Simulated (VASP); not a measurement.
# Li2S: Li into a neighbouring Li vacancy, part 3 of 5

Aim: the barrier for one hop in Li2S: Li into a neighbouring Li vacancy. The start is a cell from a database of measured crystal structures.

VASP 6.6.1; PBEsol; plane waves and PAW (S, Li).

So far. Step 2 (Relax the host): The run ended after 3 ionic steps, 0.001 eV below its first step, once forces and stress met EDIFFG = -0.02. Step 3 (Relax the start): The run ended after 9 ionic steps, 0.407 eV below its first step, once the forces on the free atoms met EDIFFG = -0.05.

The database entry behind the starting cell measured cold, so it need not match the best structure at ambient conditions.

### 4. Relax the end

The end state is relaxed in the same way, so that both ends share their errors.

This cell carries charge -1, set by NELECT and balanced by a uniform background.

File INCAR:

```
SYSTEM = Li23S12
PREC = Normal
ENCUT = 280
EDIFF = 1E-05
NELM = 120
ISMEAR = 0
SIGMA = 0.05
LREAL = Auto
ALGO = Fast
GGA = PS
NELECT = 96
NBANDS = 72
LORBIT = 11
LWAVE = .FALSE.
LCHARG = .FALSE.
NCORE = 6
IBRION = 2
NSW = 60
ISIF = 2
EDIFFG = -0.05
POTIM = 0.4
MAXMIX = 40
ISYM = 0
```

File POSCAR:

```
Li23S12
1.0
    0.0000000000      5.6721369164      5.6721369164
    5.6721369164      0.0000000000      5.6721369164
    8.5082053746      8.5082053746      0.0000000000
S Li
12 23
Direct
   -0.0048887560     -0.0004507435      0.0012006375
   -0.0045013745      0.0020734890      0.3360726382
    0.0009105454      0.0020941150      0.6656096911
   -0.0012953818      0.4987757681      0.0008959087
   -0.0014765958      0.5038245273      0.3318874490
   -0.0097227074      0.5010267635      0.6695644349
    0.5016397598     -0.0051690288      0.0048960988
    0.5017611407     -0.0047255317      0.3335437123
    0.5012163143      0.0006595293      0.6650374805
    0.5008932294      0.4984843129      0.0000577251
    0.4992497452      0.4973991380      0.3330816966
    0.4960803563      0.5000660895      0.6666379217
    0.3722425770      0.3775673640      0.5850465966
    0.3729532779      0.3762409046      0.9170418513
    0.3727045166      0.8732077939      0.2521941893
    0.3706280031      0.8756482541      0.5848600790
    0.3787679450      0.8769699287      0.9132366594
    0.8735856961      0.3688763182      0.2513191552
    0.8761714633      0.3729940599      0.5846669433
    0.8777520805      0.3747166602      0.9153761529
    0.8776762114      0.8730613148      0.2528524981
    0.8756945043      0.8740498652      0.5825741947
    0.8750620590      0.8755513462      0.9165547085
    0.1283950869      0.1195783779      0.0830201276
    0.3805150923      0.3741298097      0.2478224156
    0.1227714058      0.1239415780      0.7518645621
    0.1194807337      0.6265021042      0.0890820434
    0.1237868523      0.6207311533      0.4176798915
    0.1260552789      0.6282685610      0.7482173541
    0.6185972323      0.1315498114      0.0812285024
    0.6301042692      0.1204884734      0.4158722155
    0.6253788697      0.1310681899      0.7472436614
    0.6202186816      0.6310958675      0.0840179515
    0.6239141579      0.6216231960      0.4173351562
    0.6194775507      0.6294784554      0.7514034097
```

File KPOINTS:

```
Automatic mesh
0
Gamma
2 2 1
0 0 0
```

PAW data sets: S and Li (PBE family, release 64).

Started as:

```sh
$ mpirun -np 6 vasp_std
```

Log:

```text
[banner, memory and clock lines left out]
running    6 mpi-ranks, on    1 nodes
 distrk:  each k-point on    6 cores,    1 groups
 distr:  one band on    6 cores,    1 groups

 POSCAR found type information on POSCAR S Li
 POSCAR found :  2 types and      35 ions
 [... a notice as in an earlier step ...]

 [... a notice as in an earlier step ...]

 LDA part: xc-table for (Slater+PW92), standard interpolation
 [... a notice as in an earlier step ...]

 POSCAR, INCAR and KPOINTS ok, starting setup
 FFT: planning ... GRIDC
 FFT: planning ... GRID_SOFT
 FFT: planning ... GRID
 WAVECAR not read
 entering main loop
       N       E                     dE             d eps       ncg     rms          rms(c)
DAV:   1     0.273727880260E+03    0.27373E+03   -0.25077E+04   576   0.659E+02
DAV:   2    -0.109405643988E+03   -0.38313E+03   -0.36767E+03   752   0.145E+02
DAV:   3    -0.144268840484E+03   -0.34863E+02   -0.34699E+02   744   0.484E+01
DAV:   4    -0.144965630298E+03   -0.69679E+00   -0.69593E+00   728   0.816E+00
DAV:   5    -0.144981737574E+03   -0.16107E-01   -0.16103E-01   712   0.122E+00BRMIX: very serious problems
 the old and the new charge density differ
 old charge density:    95.00000 new   96.00000
    0.126E+01
RMM:   6    -0.141222648960E+03    0.37591E+01   -0.73044E+00   576   0.519E+00    0.886E+00
RMM:   7    -0.141006748827E+03    0.21590E+00   -0.45194E+00   576   0.415E+00    0.523E+00
RMM:   8    -0.141022906010E+03   -0.16157E-01   -0.83356E-01   576   0.201E+00    0.203E+00
RMM:   9    -0.140980914507E+03    0.41992E-01   -0.11774E-01   576   0.808E-01    0.458E-01
RMM:  10    -0.140997230015E+03   -0.16316E-01   -0.10739E-01   576   0.679E-01    0.133E+00
RMM:  11    -0.140985585591E+03    0.11644E-01   -0.21147E-02   576   0.335E-01    0.389E-01
RMM:  12    -0.140985192948E+03    0.39264E-03   -0.51624E-03   576   0.179E-01    0.182E-01
RMM:  13    -0.140985122801E+03    0.70147E-04   -0.12949E-03   576   0.906E-02    0.111E-01
RMM:  14    -0.140985128025E+03   -0.52239E-05   -0.50530E-04   576   0.539E-02    0.206E-02
RMM:  15    -0.140985136321E+03   -0.82955E-05   -0.88044E-05   528   0.249E-02
   1 F= -.14098514E+03 E0= -.14098514E+03  d E =-.140985E+03
 curvature:   0.00 expect dE= 0.000E+00 dE for cont linesearch  0.000E+00
 trial: gam= 0.00000 g(F)=  0.145E+00 g(S)=  0.000E+00 ort = 0.000E+00 (trialstep = 0.100E+01)
 search vector abs. value=  0.145E+00
 bond charge predicted
       N       E                     dE             d eps       ncg     rms          rms(c)
DAV:   1    -0.141103183968E+03   -0.11806E+00   -0.25823E+00   704   0.400E+00    0.109E+00
RMM:   2    -0.141124727825E+03   -0.21544E-01   -0.18440E-01   576   0.126E+00    0.109E+00
RMM:   3    -0.141125934347E+03   -0.12065E-02   -0.26592E-02   576   0.528E-01    0.156E+00
RMM:   4    -0.141114191443E+03    0.11743E-01   -0.29672E-02   576   0.395E-01    0.545E-01
RMM:   5    -0.141116547767E+03   -0.23563E-02   -0.29894E-02   576   0.366E-01    0.408E-01
RMM:   6    -0.141114172309E+03    0.23755E-02   -0.50501E-03   576   0.175E-01    0.134E-01
RMM:   7    -0.141114181428E+03   -0.91193E-05   -0.37084E-03   576   0.128E-01    0.129E-01
RMM:   8    -0.141114082607E+03    0.98821E-04   -0.32457E-04   576   0.510E-02    0.556E-02
RMM:   9    -0.141114090534E+03   -0.79273E-05   -0.67382E-05   532   0.200E-02
   2 F= -.14111409E+03 E0= -.14111409E+03  d E =-.128954E+00
[...]
3 F= -.14130006E+03 E0= -.14130006E+03  d E =-.314925E+00
[...]
4 F= -.14130600E+03 E0= -.14130600E+03  d E =-.320868E+00
[...]
5 F= -.14134615E+03 E0= -.14134615E+03  d E =-.401508E-01
[...]
6 F= -.14139614E+03 E0= -.14139614E+03  d E =-.901314E-01
[...]
7 F= -.14140857E+03 E0= -.14140857E+03  d E =-.124351E-01
[...]
8 F= -.14141490E+03 E0= -.14141490E+03  d E =-.187687E-01
 curvature:  -4.00 expect dE=-0.689E-02 dE for cont linesearch -0.129E-04
 trial: gam= 0.33454 g(F)=  0.172E-02 g(S)=  0.000E+00 ort =-0.154E-03 (trialstep = 0.341E+01)
 search vector abs. value=  0.244E-02
 bond charge predicted
       N       E                     dE             d eps       ncg     rms          rms(c)
DAV:   1    -0.141417293017E+03   -0.23942E-02   -0.34587E-01   688   0.151E+00    0.424E-01
RMM:   2    -0.141424391328E+03   -0.70983E-02   -0.42485E-02   576   0.544E-01    0.612E-01
RMM:   3    -0.141421001957E+03    0.33894E-02   -0.10207E-02   576   0.277E-01    0.482E-01
RMM:   4    -0.141420030808E+03    0.97115E-03   -0.40146E-03   576   0.163E-01    0.469E-01
RMM:   5    -0.141419105511E+03    0.92530E-03   -0.18714E-03   576   0.101E-01    0.299E-01
RMM:   6    -0.141418998709E+03    0.10680E-03   -0.26736E-03   576   0.110E-01    0.217E-01
RMM:   7    -0.141419034338E+03   -0.35629E-04   -0.45658E-04   576   0.627E-02    0.164E-01
RMM:   8    -0.141418973218E+03    0.61120E-04   -0.39030E-04   576   0.479E-02    0.710E-02
RMM:   9    -0.141418968714E+03    0.45034E-05   -0.15132E-04   574   0.323E-02    0.870E-02
RMM:  10    -0.141418968216E+03    0.49778E-06   -0.38431E-05   526   0.175E-02
   9 F= -.14141897E+03 E0= -.14141897E+03  d E =-.406407E-02
 trial-energy change:   -0.004064  1 .order   -0.004096   -0.005699   -0.002494
 step:   6.0613(harm=  6.0613)  dis= 0.01074  next Energy=  -141.419971 (dE=-0.507E-02)
 reached required accuracy - stopping structural energy minimisation
```

Run time: 32 s. Hardware: 6 MPI ranks of Intel Xeon 6975P-C (Granite Rapids), shared host; peak memory 0.71 GiB; 2.8 min of CPU time.

Parts of OUTCAR (step 4):

```text
NELECT = 96

 ion  position               nearest neighbor table
   1  0.995  1.000  0.001-  23 2.43  27 2.44  26 2.45  20 2.46  24 2.46  30 2.47  21 2.47  17 2.51

 Found      4 irreducible k-points:

 E-fermi :   1.5499

 k-point     1 :       0.0000    0.0000    0.0000
  band No.  band energies     occupation
    ...
     44       0.9312      2.00000
     45       0.9357      2.00000
     46       1.2139      2.00000
     47       1.2663      2.00000
     48       1.2688      2.00000
     49       4.4327      0.00000
     50       5.1615      0.00000
     51       5.1718      0.00000
     52       5.3185      0.00000
     53       5.3603      0.00000
    ...

 k-point     2 :       0.5000    0.0000    0.0000
  band No.  band energies     occupation
    ...
     44       0.6407      2.00000
     45       0.8906      2.00000
     46       0.8965      2.00000
     47       1.0149      2.00000
     48       1.0763      2.00000
     49       5.6488      0.00000
     50       5.7281      0.00000
     51       5.9566      0.00000
     52       6.0740      0.00000
     53       6.2956      0.00000
    ...

  Total        5.1559621      5.1148177      4.0572152      0.7779555      0.0649383      0.0231946
  in kB       15.0889468     14.9685375     11.8734590      2.2766904      0.1900424      0.0678790
  external PRESSURE =      13.9769811 kB  Pullay stress =       0.0000000 kB

 POSITION                                       TOTAL-FORCE (eV/Angst)
 -----------------------------------------------------------------------------------
      8.50160      8.49719      0.01782        -0.007501     -0.001316      0.010071
      8.45833      8.46012     11.29280        -0.009011     -0.000165     -0.002799
     11.41554     11.40552     11.26963         0.010721      0.017292     -0.029595
      2.84670      5.69306      8.48371         0.007017     -0.003042     -0.007683
      5.70483      8.45777      8.55138         0.009155     -0.003365      0.002962
      8.50828     11.33352      8.50939        -0.014811      0.001627      0.023393
      5.69878      2.84182      8.48596        -0.002528     -0.000203     -0.008649
      8.45356      5.70699      8.55472         0.005185      0.001478      0.013082
      5.67024      8.49857      2.84102        -0.005215     -0.012054      0.015789
      2.83987      2.83292      5.66510        -0.004726     -0.006450      0.017804
      5.68043      5.67973      5.65750         0.007483      0.006183     -0.017162
      8.50503      8.49339      5.67205         0.005742      0.011206     -0.002368
      7.08567      7.07780      4.26366         0.005725      0.002817     -0.018354
      9.93366      9.92215      4.25212        -0.007283      0.007530     -0.000768
      7.26810      4.26745      7.06873        -0.001122     -0.015330      0.005267
      9.92293      6.90611      7.09303         0.015041      0.007280     -0.016897
     12.76192      9.92100      7.09700        -0.016251      0.012082      0.001995
      4.26098      7.27074      7.06726         0.004850     -0.010494      0.015035
      6.92535      9.91817      7.08836        -0.004220      0.006573     -0.003790
      9.93295     12.75361      7.09093        -0.001257     -0.008473      0.012022
      7.07934      7.08711      9.92479         0.012578     -0.011648      0.019084
      9.92513      9.91896     10.10486         0.011084      0.015101     -0.006444
     12.78527     12.77838      9.90107        -0.006121     -0.002282     -0.015859
      1.43206      1.43047      1.37797        -0.007728     -0.011329      0.011301
      4.26617      4.26493      4.07444        -0.011762      0.000039      0.007762
      7.08740      7.07796      1.40622         0.003683      0.009680      0.003232
      4.28318      1.42415      4.24375        -0.016979     -0.001754      0.005500
      7.08012      4.20649      4.25068         0.019006     -0.001554     -0.010584
      9.94867      7.09092      4.24391         0.001525      0.000533     -0.005735
      1.42471      4.27966      4.24430         0.009790     -0.017112      0.005811
      4.20682      7.08322      4.25406        -0.004141      0.003008     -0.017921
      7.09908      9.93570      4.24846         0.004974      0.012444     -0.014857
      4.29489      4.28576      7.04568         0.002168      0.009858     -0.017412
      7.08112      7.08147      7.12944         0.004806      0.005324      0.009044
      9.90012      9.89023      7.11478        -0.019880     -0.023483      0.017721
 -----------------------------------------------------------------------------------
    total drift:                               -0.002598      0.004165     -0.019409

  FREE ENERGIE OF THE ION-ELECTRON SYSTEM (eV)
  ---------------------------------------------------
  free  energy   TOTEN  =      -141.4189682165 eV

  energy  without entropy=     -141.4189682165  energy(sigma->0) =     -141.41896822

 total charge
# of ion       s       p       d       tot
------------------------------------------
    1        1.298   2.499   0.000   3.797
    2        1.298   2.510   0.000   3.809
    3        1.299   2.503   0.000   3.802
    4        1.298   2.490   0.000   3.788
    5        1.298   2.509   0.000   3.807
    6        1.298   2.486   0.000   3.784
    7        1.298   2.490   0.000   3.788
    8        1.298   2.509   0.000   3.807
    9        1.298   2.486   0.000   3.784
   10        1.298   2.487   0.000   3.786
   11        1.298   2.486   0.000   3.784
   12        1.298   2.486   0.000   3.784
   13        0.099   0.186   0.000   0.285
   14        0.097   0.182   0.000   0.279
   15        0.096   0.177   0.000   0.273
   16        0.093   0.170   0.000   0.263
   17        0.098   0.183   0.000   0.280
   18        0.096   0.177   0.000   0.273
   19        0.093   0.171   0.000   0.264
   20        0.098   0.183   0.000   0.280
   21        0.112   0.217   0.000   0.329
   22        0.094   0.173   0.000   0.266
   23        0.103   0.195   0.000   0.297
   24        0.101   0.191   0.000   0.292
   25        0.096   0.176   0.000   0.271
   26        0.101   0.189   0.000   0.290
   27        0.100   0.187   0.000   0.287
   28        0.101   0.191   0.000   0.292
   29        0.099   0.185   0.000   0.284
   30        0.100   0.188   0.000   0.287
   31        0.101   0.191   0.000   0.292
   32        0.099   0.186   0.000   0.285
   33        0.096   0.178   0.000   0.274
   34        0.101   0.191   0.000   0.291
   35        0.096   0.178   0.000   0.274
--------------------------------------------------
tot         17.846  34.186   0.000  52.032

[... 6 parts as in an earlier step ...]

[... 3 further parts left out ...]
```

Relaxation path:

| step | energy less that of the first step (eV) | largest force (eV/Å) |
| --- | --- | --- |
| 1 | 0.0000 | 0.6332 |
| 2 | -0.1290 | 0.4967 |
| 3 | -0.3149 | 0.2688 |
| 4 | -0.3209 | 0.2507 |
| 5 | -0.3610 | 0.1793 |
| 6 | -0.4110 | 0.1353 |
| 7 | -0.4234 | 0.0947 |
| 8 | -0.4298 | 0.0657 |
| 9 | -0.4338 | 0.0359 |

The atoms that moved most (Å):

```
atom      dx      dy      dz  length
Li25   0.036  -0.002  -0.206   0.209
Li18   0.030   0.177   0.020   0.181
Li22   0.011  -0.005   0.180   0.180
Li16  -0.020  -0.172   0.024   0.175
Li15   0.169   0.008   0.002   0.170
Li19  -0.165  -0.026   0.003   0.167
  S3   0.068   0.065  -0.092   0.132
  S2  -0.085  -0.046  -0.038   0.104
```

Final coordinates:

```cif
data_structure
_symmetry_space_group_name_H-M 'P 1'
_symmetry_Int_Tables_number 1
_cell_length_a 8.0216
_cell_length_b 8.0216
_cell_length_c 12.0324
_cell_angle_alpha 60.000
_cell_angle_beta 60.000
_cell_angle_gamma 60.000
_cell_volume 547.47
loop_
_atom_site_label
_atom_site_type_symbol
_atom_site_fract_x
_atom_site_fract_y
_atom_site_fract_z
_atom_site_occupancy
S1 S 0.00118 0.00196 0.99792 1
S2 S 0.99562 0.99530 0.33060 1
S3 S 0.99254 0.99430 0.67884 1
S4 S 0.99875 0.49693 0.00329 1
S5 S 0.99648 0.51113 0.32975 1
S6 S 0.99915 0.50106 0.66597 1
S7 S 0.49620 0.99988 0.00321 1
S8 S 0.51199 0.99621 0.32944 1
S9 S 0.49975 0.00112 0.66570 1
S10 S 0.49877 0.49999 0.00045 1
S11 S 0.49865 0.49877 0.33513 1
S12 S 0.49897 0.50102 0.66561 1
Li13 Li 0.37515 0.37654 0.58178 1
Li14 Li 0.37381 0.37584 0.91698 1
Li15 Li 0.35860 0.88762 0.26250 1
Li16 Li 0.35932 0.89119 0.57215 1
Li17 Li 0.37517 0.87603 0.91593 1
Li18 Li 0.88829 0.35767 0.26236 1
Li19 Li 0.88866 0.36102 0.57328 1
Li20 Li 0.87371 0.37642 0.91651 1
Li21 Li 0.87556 0.87419 0.24927 1
Li22 Li 0.89020 0.89129 0.57234 1
Li23 Li 0.87217 0.87339 0.92044 1
Li24 Li 0.12133 0.12161 0.08724 1
Li25 Li 0.35905 0.35927 0.26190 1
Li26 Li 0.12313 0.12479 0.74981 1
Li27 Li 0.12206 0.62611 0.08601 1
Li28 Li 0.12139 0.62801 0.41348 1
Li29 Li 0.12219 0.62601 0.75196 1
Li30 Li 0.62580 0.12247 0.08580 1
Li31 Li 0.62855 0.12144 0.41348 1
Li32 Li 0.62455 0.12445 0.75141 1
Li33 Li 0.62027 0.62188 0.09021 1
Li34 Li 0.62849 0.62843 0.41332 1
Li35 Li 0.62630 0.62804 0.74490 1
```

Numbers from this step:

```
electronic cycles              : 93
free energy (TOTEN)            : -141.4190 eV
Fermi energy                   : 1.550 eV
gap on the k-mesh              : 3.164 eV
least direct gap on the k-mesh : 3.164 eV
```

The run ended after 9 ionic steps, 0.434 eV below its first step, once the forces on the free atoms met EDIFFG = -0.05.

[end of part 3 of 5]

[Lines on the potential files, build, host, timing and source positions are cut from VASP's logs without a mark.]

[Logs are printed without paths, hosts, clocks, repeated set-up lines and the standing remarks that a program may print on its own settings, such as how far it seeks lower states.]

[Hosts, paths, dates, database ids (printed as entryN), source tags and the programs' standing remarks are cut or masked in the printed files.]

[Runs that stopped without an error message from VASP are left out.]
